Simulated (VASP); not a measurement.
# BiClO (P4/nmm) in VASP: notebook

The runs below take BiClO through single point, with r2SCAN.

Everything below comes from runs of VASP 6.6.1. Logs are shortened: lines on timing, memory, paths and dates and some standing lists are left out, and cuts for length are marked.

## (1) The cell of the first run

It takes space group P4/nmm (No. 129, tetragonal). Conventional cell: a = 3.886 Å, b = 3.886 Å, c = 7.381 Å, α = 90.00°, β = 90.00°, γ = 90.00°. Bi (site symmetry 4mm) has 4 O at 2.31 Å and 4 Cl at 3.05 Å within 3.1 Å. Cl (site symmetry 4mm) has 6 Bi at 3.05 to 3.84 Å and 4 O at 3.24 Å and 8 Cl at 3.52 to 3.89 Å within 4.0 Å. Within 3.1 Å of O (site symmetry -4m2) lie 4 Bi at 2.31 Å and 4 O at 2.75 Å.

## (2) Single point, r2SCAN (18.58 Å³/atom)

Input file POSCAR:

```
BiClO
1.0
    3.8862212600      0.0000000000      0.0000000000
    0.0000000000      3.8862212600      0.0000000000
    0.0000000000      0.0000000000      7.3808896995
Bi Cl O
2 2 2
Direct
    0.5000000000      0.0000000000      0.3300889402
    0.0000000000      0.5000000000      0.6699110598
    0.0000000000      0.5000000000      0.1493246694
    0.5000000000      0.0000000000      0.8506753306
    0.0000000000      0.0000000000      0.5000000000
    0.5000000000      0.5000000000      0.5000000000
```

Input file INCAR.step1:

```
PREC = Accurate
ENCUT = 520
ISMEAR = 0
SIGMA = 0.02
LREAL = False
LASPH = True
NELM = 80
NBANDS = 37
GGA = PE
ALGO = Normal
EDIFF = 1E-4
LWAVE = True
LCHARG = False
```

Input file INCAR.step2:

```
PREC = Accurate
ENCUT = 520
EDIFF = 1E-6
ISMEAR = 0
SIGMA = 0.02
LREAL = False
LASPH = True
NELM = 80
ALGO = Normal
ISIF = 2
LWAVE = False
LCHARG = False
METAGGA = R2SCAN
LMIXTAU = True
NBANDS = 37
ISTART = 1
```

Input file KPOINTS:

```
regular mesh
0
Gamma
  6 6 4
```

Potentials or basis: VASP PAW PBE potentials, release 64 (Bi_d, Cl, O).

The run is started by

```sh
$ cat potpaw_PBE.64/Bi_d/POTCAR potpaw_PBE.64/Cl/POTCAR potpaw_PBE.64/O/POTCAR > POTCAR
$ cp INCAR.step1 INCAR
$ mpirun -np 1 vasp_std > vasp.out
$ cp INCAR.step2 INCAR
$ mpirun -np 1 vasp_std > vasp.out
```

OUTCAR:

```text
PREC = Accurate
   ENCUT = 520
   EDIFF = 1E-6
   ISMEAR = 0
   LREAL = False
   LASPH = True
   NELM = 80
   ISIF = 2
   METAGGA = R2SCAN
   ISTART = 1

 ion  position               nearest neighbor table
   1  0.500  0.000  0.330-   5 2.31   6 2.31   6 2.31   5 2.31   3 3.05   3 3.05   3 3.05   3 3.05
                             2 3.72   2 3.72   2 3.72   2 3.72
   2  0.000  0.500  0.670-   5 2.31   6 2.31   5 2.31   6 2.31   4 3.05   4 3.05   4 3.05   4 3.05
                             1 3.72   1 3.72   1 3.72   1 3.72
   3  0.000  0.500  0.149-   1 3.05   1 3.05   1 3.05   1 3.05
   4  0.500  0.000  0.851-   2 3.05   2 3.05   2 3.05   2 3.05
   5  0.000  0.000  0.500-   1 2.31   2 2.31   2 2.31   1 2.31
   6  0.500  0.500  0.500-   1 2.31   2 2.31   1 2.31   2 2.31

  LATTYP: Found a simple tetragonal cell.
 ALAT       =     3.8862212600
 C/A-ratio  =     1.8992458755

  Lattice vectors:

 A1 = (   3.8862212600,   0.0000000000,   0.0000000000)
 A2 = (   0.0000000000,   3.8862212600,   0.0000000000)
 A3 = (   0.0000000000,   0.0000000000,   7.3808896995)

Analysis of symmetry for initial positions (statically):
=====================================================================
 Subroutine PRICEL returns:
 Original cell was already a primitive cell.

 Routine SETGRP: Setting up the symmetry group for a
 simple tetragonal supercell.

 Subroutine GETGRP returns: Found 16 space group operations
 (whereof  8 operations were pure point group operations)
 out of a pool of 16 trial point group operations.

The static configuration has the point symmetry D_2d.
 The point group associated with its full space group is D_4h.

Analysis of symmetry for dynamics (positions and initial velocities):
=====================================================================
 Subroutine PRICEL returns:
 Original cell was already a primitive cell.

 Routine SETGRP: Setting up the symmetry group for a
 simple tetragonal supercell.

 Subroutine GETGRP returns: Found 16 space group operations
 (whereof  8 operations were pure point group operations)
 out of a pool of 16 trial point group operations.

The dynamic configuration has the point symmetry D_2d.
 The point group associated with its full space group is D_4h.

 Subroutine INISYM returns: Found 16 space group operations
 (whereof  8 operations are pure point group operations),
 and found     1 'primitive' translations

----------------------------------------------------------------------------------------

                                     Primitive cell

  volume of cell :     111.4715

  direct lattice vectors                    reciprocal lattice vectors
     3.886221260  0.000000000  0.000000000     0.257319368  0.000000000  0.000000000
     0.000000000  3.886221260  0.000000000     0.000000000  0.257319368  0.000000000
     0.000000000  0.000000000  7.380889699     0.000000000  0.000000000  0.135485022

  length of vectors
     3.886221260  3.886221260  7.380889699     0.257319368  0.257319368  0.135485022

  position of ions in fractional coordinates (direct lattice)
     0.500000000  0.000000000  0.330088940
     0.000000000  0.500000000  0.669911060
     0.000000000  0.500000000  0.149324669
     0.500000000  0.000000000  0.850675331
     0.000000000  0.000000000  0.500000000
     0.500000000  0.500000000  0.500000000

  ion indices of the primitive-cell ions
   primitive index   ion index
                 1           1
                 2           2
                 3           3
                 4           4
                 5           5
                 6           6

----------------------------------------------------------------------------------------

 KPOINTS: regular mesh

Automatic generation of k-mesh.
 Grid dimensions read from file:
 generate k-points for:    6    6    4

 Generating k-lattice:

  Cartesian coordinates                     Fractional coordinates (reciprocal lattice)
     0.042886561  0.000000000  0.000000000     0.166666667  0.000000000  0.000000000
     0.000000000  0.042886561  0.000000000     0.000000000  0.166666667  0.000000000
     0.000000000  0.000000000  0.033871255     0.000000000  0.000000000  0.250000000

  Length of vectors
     0.042886561  0.042886561  0.033871255

  Shift w.r.t. Gamma in fractional coordinates (k-lattice)
     0.000000000  0.000000000  0.000000000

 Subroutine IBZKPT returns following result:
 ===========================================

 Found     30 irreducible k-points:

 Following reciprocal coordinates:
            Coordinates               Weight
  0.000000  0.000000  0.000000      1.000000
  0.166667  0.000000  0.000000      4.000000
  0.333333  0.000000  0.000000      4.000000
  0.500000  0.000000  0.000000      2.000000
  0.166667  0.166667  0.000000      4.000000
  0.333333  0.166667  0.000000      8.000000
[... 16 lines left out ...]
  0.333333  0.000000  0.500000      4.000000
  0.500000  0.000000  0.500000      2.000000
 [... further k-points ...]
   k-points           NKPTS =     30   k-points in BZ     NKDIM =     30   number of bands    NBANDS=     37
   number of dos      NEDOS =    301   number of ions     NIONS =      6
   total plane-waves  NPLWV =  50400
   dimension x,y,z NGX =    30 NGY =   30 NGZ =   56
   dimension x,y,z NGXF=    60 NGYF=   60 NGZF=  112
   ions per type =               2   2   2
   NGX,Y,Z   is equivalent  to a cutoff of  12.83, 12.83, 12.61 a.u.
   NGXF,Y,Z  is equivalent  to a cutoff of  25.67, 25.67, 25.23 a.u.
 SYSTEM =  unknown system
   PREC   = accura    normal or accurate (medium, high low for compatibility)
   ISTART =      1    job   : 0-new  1-cont  2-samecut
   ICHARG =      0    charge: 1-file 2-atom 10-const
   ISPIN  =      1    spin polarized calculation?
   LNONCOLLINEAR =      F non collinear calculations
   LSORBIT =      F    spin-orbit coupling
   LASPH  =      T    aspherical Exc in radial PAW
   ENCUT  =  520.0 eV  38.22 Ry    6.18 a.u.   7.23  7.23 13.72*2*pi/ulx,y,z
   NELM   =     80;   NELMIN=  2; NELMDL=  0     # of ELM steps
   EDIFF  = 0.1E-05   stopping-criterion for ELM
   LREAL  =      F    real-space projection
   EDIFFG = 0.1E-04   stopping-criterion for IOM
   NSW    =      0    number of steps for IOM
   IBRION =     -1    ionic relax: 0-MD 1-quasi-New 2-CG
   NFREE  =      0    steps in history (QN), initial steepest desc. (CG)
   ISIF   =      2    stress and relaxation
   ISYM   =      2    0-nonsym 1-usesym 2-fastsym
   POTIM  = 0.5000    time-step for ionic-motion
   TEBEG  =    0.0;   TEEND  =   0.0 temperature during run
   PSTRESS=    0.0 pullay stress
   NELECT =      56.0000    total number of electrons
   NUPDOWN=      -1.0000    fix difference up-down
   EMIN   =  10.00;   EMAX   =-10.00  energy-range for DOS
   EFERMI =   0.00;   METHOD = LEGACY
   ISMEAR =     0;   SIGMA  =   0.02  broadening in eV -4-tet -1-fermi 0-gaus
   EFERMI_NEDOS =   21; number of points for ismear=-14 and -15
   IALGO  =     38    algorithm
   IMIX   =      4    mixing-type and parameters
     AMIX     =   0.40;   BMIX     =  1.00
     AMIX_MAG =   1.60;   BMIX_MAG =  1.00
  volume/ion in A,a.u.               =      18.58       125.37
  Fermi-wavevector in a.u.,A,eV,Ry     =   1.301416  2.459320 23.043976  1.693684
  Thomas-Fermi vector in A             =   2.432551
   LORBIT       =      0    0 simple, 1 ext, 2 COOP (PROOUT), +10 PAW based schemes
   METAGGA = R2SCAN    functional components
   LHFCALC =     F    Hartree Fock is set to
   AEXX    =    0.0000 exact exchange contribution
   IVDW    =     0    specifies the selected vdW correction
   LEPSILON=     F    determine dielectric tensor
   LRPA    =     F    only Hartree local field effects (RPA)
 non-spin polarized calculation
 Gauss-broadening in eV      SIGMA  =   0.02
  energy-cutoff  :      520.00
  volume of cell :      111.47
 maximum number of plane-waves:      3024
 NGX is ok and might be reduce to    30
   NGX = 15   NGY = 15   NGZ = 27

 number of electron      55.9999989 magnetization

 Free energy of the ion-electron system (eV)
  ---------------------------------------------------
  ext. energy  EPLUGINS =         0.00000000
  ---------------------------------------------------
  free energy    TOTEN  =      -149.49162531 eV

  energy without entropy =     -149.49162531  energy(sigma->0) =     -149.49162531

 E-fermi :   4.6131     XC(G=0): -10.8850

 val. band max:        4.4195639956   @ k =   0.3333   0.0000   0.5000
 cond. band min:       7.4878321656   @ k =   0.0000   0.0000   0.5000
 fundamental gap:      3.0682681701
 Fermi energy:         4.6131124696

 k-point     1 :       0.0000    0.0000    0.0000
  band No.  band energies     occupation
      1     -18.1935      2.00000
      2     -17.9362      2.00000
      3     -17.9359      2.00000
      4     -17.9359      2.00000
      5     -17.9199      2.00000
      6     -17.8867      2.00000
[... 29 lines left out ...]
     36      14.3395      0.00000
     37      14.5881      0.00000

 k-point     2 :       0.1667    0.0000    0.0000
  band No.  band energies     occupation
      1     -18.1832      2.00000
      2     -17.9362      2.00000
      3     -17.9348      2.00000
      4     -17.9335      2.00000
      5     -17.9095      2.00000
      6     -17.9040      2.00000
[... 29 lines left out ...]
     36      14.6790      0.00000
     37      14.8657      0.00000

 k-point     3 :       0.3333    0.0000    0.0000
  band No.  band energies     occupation
      1     -18.1577      2.00000
      2     -18.0227      2.00000
      3     -17.9281      2.00000
      4     -17.9275      2.00000
      5     -17.9103      2.00000
      6     -17.9052      2.00000
[... 29 lines left out ...]
     36      14.8125      0.00000
     37      15.3105      0.00000
[... 761 lines left out ...]
 k-point    23 :       0.3333    0.0000    0.5000
  band No.  band energies     occupation
      1     -18.1577      2.00000
      2     -18.0228      2.00000
      3     -17.9286      2.00000
      4     -17.9275      2.00000
      5     -17.9108      2.00000
      6     -17.9054      2.00000
[... 29 lines left out ...]
     36      15.8985      0.00000
     37      16.0105      0.00000

 k-point    24 :       0.5000    0.0000    0.5000
  band No.  band energies     occupation
      1     -18.1088      2.00000
      2     -18.1088      2.00000
      3     -17.9192      2.00000
      4     -17.9192      2.00000
      5     -17.9184      2.00000
      6     -17.9184      2.00000
[... 29 lines left out ...]
     36      15.4026      0.00000
     37      16.2256      0.00000

 [... further k-points ...]

------------------------ aborting loop because EDIFF is reached ----------------------------------------

  FORCE on cell =-STRESS in cart. coord.  units (eV):
  Direction    XX          YY          ZZ          XY          YZ          ZX
  --------------------------------------------------------------------------------------
  -------------------------------------------------------------------------------------
  Total        1.1041034      1.1041034      1.0687094      0.0000000      0.0000000      0.0000000
  in kB       15.8692553     15.8692553     15.3605390      0.0000000      0.0000000      0.0000000
  external PRESSURE =      15.6996832 kB  Pullay stress =       0.0000000 kB

 VOLUME and BASIS-vectors are now :
 -----------------------------------------------------------------------------
  energy-cutoff  :      520.00
  volume of cell :      111.47
      direct lattice vectors                 reciprocal lattice vectors
     3.886221260  0.000000000  0.000000000     0.257319368  0.000000000  0.000000000
     0.000000000  3.886221260  0.000000000     0.000000000  0.257319368  0.000000000
     0.000000000  0.000000000  7.380889699     0.000000000  0.000000000  0.135485022

 POSITION                                       TOTAL-FORCE (eV/Angst)
 -----------------------------------------------------------------------------------
      1.94311      0.00000      2.43635        -0.000000      0.000000     -0.109763
      0.00000      1.94311      4.94454         0.000000      0.000000      0.109763
      0.00000      1.94311      1.10215        -0.000000      0.000000     -0.004969
      1.94311      0.00000      6.27874        -0.000000      0.000000      0.004969
      0.00000      0.00000      3.69044        -0.000000      0.000000      0.000000
      1.94311      1.94311      3.69044         0.000000     -0.000000      0.000000
 -----------------------------------------------------------------------------------
    total drift:                                0.000000      0.000000     -0.000000

  FREE ENERGIE OF THE ION-ELECTRON SYSTEM (eV)
  ---------------------------------------------------
  free  energy   TOTEN  =      -149.4916253065 eV

  energy  without entropy=     -149.4916253065  energy(sigma->0) =     -149.49162531
```

It took 10 min on 1 thread of Intel Xeon 8259CL, shared host; peak memory 0.29 GiB.

Results:

```yaml
Free_energy: -149.4916 eV
Pressure: 1.6 GPa
Largest_force: 0.110 eV/Å
Band_gap_on_the_k_mesh: 3.07 eV (least direct gap 3.45 eV)
```

Forces in eV/Å, atoms in the order of the input:
```
Bi   0.000  0.000 -0.110
Bi   0.000  0.000  0.110
Cl   0.000  0.000 -0.005
Cl   0.000  0.000  0.005
O    0.000  0.000  0.000
O    0.000  0.000  0.000
```

Caveat: the PAW data sets were made with another functional, which shifts forces and pressure a little; spin-orbit coupling is left out, which moves the levels of the heavy elements. A k mesh can miss the band edges.

## (3) Single point, r2SCAN

This run uses another cell than the first one, of 19.15 Å³/atom.

Input file POSCAR:

```
BiClO
1.0
    3.8938415759      0.0000000000      0.0000000000
    0.0000000000      3.8938415759      0.0000000000
    0.0000000000      0.0000000000      7.5794112449
Bi Cl O
2 2 2
Direct
    0.5000000000      0.0000000000      0.3342661841
    0.0000000000      0.5000000000      0.6657338159
    0.0000000000      0.5000000000      0.1553657529
    0.5000000000      0.0000000000      0.8446342471
    0.0000000000      0.0000000000      0.5000000000
    0.5000000000      0.5000000000      0.5000000000
```

Input file INCAR.step1:

```
PREC     = Accurate       # precision mode
ENCUT    = 520            # plane-wave cutoff, eV
ISMEAR   = 0              # smearing method
SIGMA    = 0.02           # smearing width, eV
LREAL    = False          # projectors in reciprocal space
LASPH    = True           # aspherical terms in the spheres
NELM     = 80             # most SCF steps
NBANDS   = 37             # bands
GGA      = PE             # functional
ALGO     = Normal         # electronic algorithm
EDIFF    = 1E-4           # SCF threshold, eV
LWAVE    = True           # write WAVECAR
LCHARG   = False          # write CHGCAR
```

Input file INCAR.step2:

```
PREC     = Accurate       # precision mode
ENCUT    = 520            # plane-wave cutoff, eV
EDIFF    = 1E-6           # SCF threshold, eV
ISMEAR   = 0              # smearing method
SIGMA    = 0.02           # smearing width, eV
LREAL    = False          # projectors in reciprocal space
LASPH    = True           # aspherical terms in the spheres
NELM     = 80             # most SCF steps
ALGO     = Normal         # electronic algorithm
ISIF     = 2              # what is computed and relaxed
LWAVE    = False          # write WAVECAR
LCHARG   = True           # write CHGCAR
METAGGA  = R2SCAN         # meta-GGA
LMIXTAU  = True         
LELF     = True           # ELF
LVHAR    = True         
NBANDS   = 37             # bands
ISTART   = 1
```

KPOINTS is that of step 2.

Potentials or basis: VASP PAW PBE potentials, release 64 (Bi_d, Cl, O).

The run is started by

```sh
$ cat potpaw_PBE.64/Bi_d/POTCAR potpaw_PBE.64/Cl/POTCAR potpaw_PBE.64/O/POTCAR > POTCAR
$ cp INCAR.step1 INCAR
$ mpirun -np 1 vasp_std > vasp.out
$ cp INCAR.step2 INCAR
$ mpirun -np 1 vasp_std > vasp.out
```

Wall time 12 min (1 thread of Intel Xeon 8259CL, shared host); peak memory 0.3 GiB.

The run converged. Its results:

* Free energy: -149.5059 eV
* Pressure: 0.3 GPa
* Largest force: 0.107 eV/Å
* Band gap on the k mesh: 3.05 eV (least direct gap 3.43 eV)

Forces in eV/Å, atoms in the order of the input:
```
Bi   0.000  0.000 -0.107
Bi   0.000  0.000  0.107
Cl   0.000  0.000 -0.005
Cl   0.000  0.000  0.005
O    0.000  0.000  0.000
O    0.000  0.000  0.000
```

Levels at points of the mesh, in eV from the valence-band top:
```csv
k point,band 24,band 25,band 26,band 27,band 28,band 29,band 30,band 31,band 32,band 33
"(0.00, 0.00, 0.00)",-1.33,-1.09,-1.09,-0.81,-0.77,3.44,4.08,5.88,5.88,7.78
"(0.50, 0.00, 0.00)",-0.98,-0.92,-0.92,-0.03,-0.03,5.14,5.14,5.81,5.81,6.31
"(0.50, 0.50, 0.00)",-1.04,-0.78,-0.78,-0.71,-0.71,4.60,4.60,6.33,6.33,7.31
"(0.00, 0.00, 0.50)",-1.31,-0.83,-0.83,-0.45,-0.39,3.05,3.46,5.87,5.87,7.70
"(0.50, 0.00, 0.50)",-1.00,-0.75,-0.75,-0.01,-0.01,4.97,4.97,5.86,5.86,6.11
"(0.50, 0.50, 0.50)",-1.71,-1.27,-1.27,-0.71,-0.71,4.95,4.95,6.51,6.51,7.11
```

Caveat: the PAW data sets were made with another functional, which shifts forces and pressure a little; spin-orbit coupling is left out, which moves the levels of the heavy elements. r2SCAN opens gaps a little over a GGA but as a rule still falls short of measured ones.

## (4) Single point, r2SCAN (19.73 Å³/atom)

This run uses another cell than the first one, of 19.73 Å³/atom.

Input file POSCAR:

```
BiClO
1.0
    3.8957389901      0.0000000000      0.0000000000
    0.0000000000      3.8957389901      0.0000000000
    0.0000000000      0.0000000000      7.7991911474
Bi Cl O
2 2 2
Direct
    0.5000000000      0.0000000000      0.3387135844
    0.0000000000      0.5000000000      0.6612864156
    0.0000000000      0.5000000000      0.1626280877
    0.5000000000      0.0000000000      0.8373719123
    0.0000000000      0.0000000000      0.5000000000
    0.5000000000      0.5000000000      0.5000000000
```

Input file INCAR.step1:

```
PREC = Accurate
ENCUT = 520
ISMEAR = 0
SIGMA = 0.02
LREAL = F
LASPH = T
NELM = 100
NBANDS = 37
GGA = PE
ALGO = Normal
EDIFF = 1E-4
LWAVE = T
LCHARG = F
```

Input file INCAR.step2:

```
PREC = Accurate
ENCUT = 520
EDIFF = 1E-7
ISMEAR = 0
SIGMA = 0.02
LREAL = F
LASPH = T
NELM = 100
ALGO = Normal
ISIF = 2
LWAVE = F
LCHARG = T
METAGGA = R2SCAN
LMIXTAU = T
LELF = T
LVHAR = T
NBANDS = 37
ISTART = 1
```

Input file KPOINTS:

```
Automatic mesh
0
Gamma
  6 6 4
```

The run is started by

```sh
$ cat potpaw_PBE.64/Bi_d/POTCAR potpaw_PBE.64/Cl/POTCAR potpaw_PBE.64/O/POTCAR > POTCAR
$ cp INCAR.step1 INCAR
$ mpirun -np 1 vasp_std > vasp.out
$ cp INCAR.step2 INCAR
$ mpirun -np 1 vasp_std > vasp.out
```

Run time: 3.6 min. Hardware: 1 thread of Intel Xeon 6975P-C (Granite Rapids), shared host; peak memory 0.3 GiB.

It converged, with:

```yaml
Free_energy: -149.4982 eV
Pressure: -0.4 GPa
Largest_force: 0.109 eV/Å
Band_gap_on_the_k_mesh: 3.05 eV (least direct gap 3.45 eV)
```

Forces on the atoms (eV/Å):
```
Bi   0.000  0.000 -0.109
Bi   0.000  0.000  0.109
Cl   0.000  0.000 -0.002
Cl   0.000  0.000  0.002
O    0.000  0.000  0.000
O    0.000  0.000  0.000
```

Levels at points of the mesh, in eV from the valence-band top:
| k point | band 26 | band 27 | band 28 | band 29 | band 30 | band 31 |
| --- | --- | --- | --- | --- | --- | --- |
| (0.00, 0.00, 0.00) | -1.08 | -0.82 | -0.70 | 3.34 | 3.96 | 5.86 |
| (0.50, 0.00, 0.00) | -0.89 | -0.02 | -0.02 | 5.12 | 5.12 | 5.83 |
| (0.50, 0.50, 0.00) | -0.79 | -0.71 | -0.71 | 4.57 | 4.57 | 6.26 |
| (0.00, 0.00, 0.50) | -0.84 | -0.51 | -0.40 | 3.05 | 3.43 | 5.83 |
| (0.50, 0.00, 0.50) | -0.76 | 0.00 | 0.00 | 4.98 | 4.98 | 5.87 |
| (0.50, 0.50, 0.50) | -1.15 | -0.71 | -0.71 | 4.89 | 4.89 | 6.41 |

Caveat: the PAW data sets were made with another functional, which shifts forces and pressure a little; spin-orbit coupling is left out, which moves the levels of the heavy elements.

[end of part 1 of 2]
